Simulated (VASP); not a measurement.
# ZrO2 (Fm-3m): a series in a change of volume, part 3 of 3

Strain engineering needs slopes: what does a change of volume do to the lattice and the band edges of ZrO2?

VASP 6.6.1, plane waves and PAW; the level of theory is named at each step.

So far. Step 5 (Gap at another level, r2SCAN): The run ends at a pressure of -1.27 GPa.

The database entry behind the starting cell differs from later determinations by our own check (about 0.5 % short), so it need not match the best structure at ambient conditions.

### 7. Gap at another level, HSE06

The gap is read on the mesh at a level that opens it further.

Level: HSE06; plane waves and PAW (Zr_sv, O).

File INCAR:

```
SYSTEM = ZrO2
PREC = Accurate
ENCUT = 600
EDIFF = 1E-05
NELM = 100
ISMEAR = 0
SIGMA = 0.02
LREAL = .FALSE.
ALGO = Normal
LHFCALC = .TRUE.
AEXX = 0.25
GGA = PE
HFSCREEN = 0.2
LASPH = .TRUE.
NBANDS = 16
PRECFOCK = Fast
LWAVE = .FALSE.
LCHARG = .FALSE.
KPAR = 4
```

File POSCAR:

```
ZrO2
1.0
    0.0000000000      2.5480700753      2.5480700753
    2.5480700753      0.0000000000      2.5480700753
    2.5480700753      2.5480700753      0.0000000000
Zr O
1 2
Direct
    0.0000000000      0.0000000000      0.0000000000
    0.2500000000      0.2500000000      0.2500000000
    0.7500000000      0.7500000000      0.7500000000
```

File KPOINTS:

```
Automatic mesh
0
Gamma
5 5 5
0 0 0
```

Potentials, in the order of the species: Zr_sv and O (LDA family, release 64).

Run with:

```
mpirun -np 4 vasp_std
```

Log:

```text
[banner, memory and clock lines left out]
running    4 mpi-ranks, on    1 nodes
[...]
[... a notice as in an earlier step ...]

 LDA part: xc-table for (Slater+PW92), standard interpolation
 found WAVECAR, reading the header
 POSCAR, INCAR and KPOINTS ok, starting setup
[...]
reading WAVECAR
 the WAVECAR file was read successfully
 initial charge from wavefunction
 entering main loop
       N       E                     dE             d eps       ncg     rms          rms(c)
DAV:   1    -0.346911902282E+02   -0.34691E+02   -0.21408E+00   320   0.118E+01    0.211E+00
DAV:   2    -0.346385568733E+02    0.52633E-01   -0.15710E-01   344   0.408E+00    0.803E-01
DAV:   3    -0.346351968534E+02    0.33600E-02   -0.79023E-02   368   0.189E+00    0.459E-01
DAV:   4    -0.346353240550E+02   -0.12720E-03   -0.29223E-03   400   0.499E-01    0.267E-01
DAV:   5    -0.346346614013E+02    0.66265E-03   -0.21151E-03   320   0.390E-01    0.112E-01
DAV:   6    -0.346346314568E+02    0.29944E-04   -0.18233E-04   392   0.124E-01    0.596E-02
DAV:   7    -0.346345932936E+02    0.38163E-04   -0.41535E-05   352   0.515E-02    0.360E-02
DAV:   8    -0.346345887069E+02    0.45867E-05   -0.17565E-05   296   0.328E-02
   1 F= -.34634589E+02 E0= -.34634589E+02  d E =-.269772E-14
```

Run time: 88 s. Hardware: 4 MPI ranks of AMD EPYC 9R45, shared host; peak memory 0.95 GiB.

Parts of OUTCAR (step 7):

```text
 POSITION                                       TOTAL-FORCE (eV/Angst)
 -----------------------------------------------------------------------------------
      0.00000      0.00000      0.00000        -0.000000     -0.000000      0.000000
      1.27404      1.27404      1.27404        -0.000000     -0.000000     -0.000000
      3.82211      3.82211      3.82211         0.000000      0.000000      0.000000
 -----------------------------------------------------------------------------------
    total drift:                               -0.000000     -0.000000     -0.000000

  FREE ENERGIE OF THE ION-ELECTRON SYSTEM (eV)
  ---------------------------------------------------
  free  energy   TOTEN  =       -34.6345887069 eV

  energy  without entropy=      -34.6345887069  energy(sigma->0) =      -34.63458871

[... 1 part as in an earlier step ...]

[... 2 further parts left out ...]
[key lines of the parts left out:]
E-fermi :   6.1379
```

This run gave:

```
energy(sigma→0) of the program : -34.6346 eV
```

### 8. The whole series

Notes on database entries: that of Fm-3m ZrO2 differs from later determinations by our own check (about 0.5 % short).

Hybrid runs start from orbitals of a short LDA run, not shown.

Runs beyond LDA use the data sets made with LDA; this shifts their levels slightly, and their total energies have another zero (at TB-mBJ, which has no energy functional, they mean nothing).

The other members went through these steps as far as the tables show, with the same cutoff and, step by step, the same mesh; 38 runs are not shown. The session took 2.7 core hours (wall time by ranks) on a shared machine.

The dielectric columns come from linear-response runs at LDA, run where the gap exceeds a picked 1.2 eV, on a mesh of 8×8×8.

| volume over the relaxed volume | volume (Å³/atom) | pressure (GPa) | energy above the unstrained row (meV/atom) | gap on the mesh, LDA (eV) | ε∞ (mean) | static ε (mean) | largest Born charge, mean of the diagonal (e) | lowest optical mode (cm⁻¹) | highest mode without LO–TO splitting (cm⁻¹) |
| --- | --- | --- | --- | --- | --- | --- | --- | --- | --- |
| 0.940 | 9.969 | 19.070 | 38.017 | 3.481 | 5.772 | 26.430 | 5.764 | 334.353 | 638.281 |
| 0.960 | 10.181 | 12.029 | 16.773 | 3.429 | 5.784 | 28.916 | 5.755 | 312.016 | 618.807 |
| 0.980 | 10.393 | 5.691 | 4.388 | 3.376 | 5.799 | 32.119 | 5.748 | 289.120 | 599.449 |
| 1 | 10.605 | -0.008 | 0.000 | 3.324 | 5.817 | 36.066 | 5.742 | 266.577 | 581.138 |
| 1.020 | 10.817 | -5.153 | 2.802 | 3.273 | 5.837 | 41.143 | 5.736 | 244.204 | 563.985 |
| 1.040 | 11.029 | -9.806 | 12.074 | 3.222 | 5.861 | 47.935 | 5.732 | 221.377 | 547.277 |
| 1.060 | 11.241 | -13.984 | 27.187 | 3.171 | 5.888 | 57.539 | 5.729 | 197.625 | 530.877 |

A cubic of the pressure in ln(V/V₀) through all rows has the slope −B at V₀: B = 271 GPa, and its curvature gives B′ = 4.2.

Gaps at r2SCAN, read on its mesh alone:

| volume over the relaxed volume | gap (eV) |
| --- | --- |
| 0.940 | 4.162 |
| 0.960 | 4.101 |
| 0.980 | 4.040 |
| 1 | 3.980 |
| 1.020 | 3.920 |
| 1.040 | 3.860 |
| 1.060 | 3.801 |

Gaps at TB-mBJ, read on its mesh alone:

| volume over the relaxed volume | gap (eV) |
| --- | --- |
| 0.940 | 4.771 |
| 0.960 | 4.713 |
| 0.980 | 4.652 |
| 1 | 4.591 |
| 1.020 | 4.531 |
| 1.040 | 4.469 |
| 1.060 | 4.408 |

Gaps at HSE06, read on its mesh alone, with one row partly withheld:

| volume over the relaxed volume | gap (eV) |
| --- | --- |
| 0.940 | 5.529 |
| 0.960 | ? |
| 0.980 | 5.390 |
| 1 | 5.322 |
| 1.020 | 5.254 |
| 1.040 | 5.186 |
| 1.060 | 5.118 |

### 9. Fit and prediction

The quantity to fit is the gap at HSE06: 5.529, 5.390, 5.322, 5.254, 5.186, 5.118 eV in the rows shown.

Fitting a parabola to the 6 known rows (u: logarithm of the volume ratio) gives E = − 1.289 u² − 3.421 u + 5.322 in eV; the residuals are 7.9e-5 eV r.m.s.

For the withheld row, u = -0.04082, the fit gives 5.4593 eV.

### 10. Prediction against calculation

The calculation gives 5.4594 eV, so the prediction is 0.0001 eV too low.

### 11. What came out

```yaml
bulk_modulus: 271 GPa
gap_of_the_unstrained_cell_r2scan: 3.98 eV
gap_of_the_unstrained_cell_tb_mbj: 4.59 eV
gap_of_the_unstrained_cell_hse06: 5.32 eV, about 0.2 eV too wide by its mesh
de_d_ln_v_of_the_gap_hse06: -3.42 eV
error_of_the_predicted_row: -0.1 meV
```

In words: The slope of the energy gives 0.51 GPa at the relaxed volume where the pressure column has -0.01 GPa, a mark of the finite basis. The electronic dielectric constant goes from 5.77 at 0.94 to 5.89 at 1.06 of the relaxed volume; d ln / d ln V = 0.17. The static dielectric constant goes from 26.4 at 0.94 to 57.5 at 1.06 of the relaxed volume; d ln / d ln V = 6.39. The highest mode without LO–TO splitting (cm⁻¹) goes from 638 at 0.94 to 531 at 1.06 of the relaxed volume; d ln / d ln V = -1.53; the highest mode need not be the same one at all volumes. The HSE06 mesh misses a band edge: at LDA it gives a gap 0.20 eV over that of the finer mesh, so the HSE06 gaps are likely too wide by about as much. The small cell hides instabilities at the zone boundary, such as that of this cubic phase. r2SCAN opens gaps somewhat over GGA but leaves them below measured values as a rule. TB-mBJ is a potential fitted for gaps; it has no energy functional, so its total energies and forces mean nothing, and its bands tend to come out too narrow. HSE06 ran on a coarser mesh than the semilocal levels. Temperature, zero-point motion and excitons are left out.

[Lines on the potential files, build, host, timing and source positions are cut from VASP's logs without a mark.]

[Logs are printed without paths, hosts, clocks, repeated set-up lines and the standing remarks that a program may print on its own settings, such as how far it seeks lower states.]

[Hosts, paths, dates, database ids (printed as entryN), source tags and the programs' standing remarks are cut or masked in the printed files.]

[In band tables of VASP the shares of atoms and orbitals are scaled to a sum of 1 inside the atoms' spheres.]
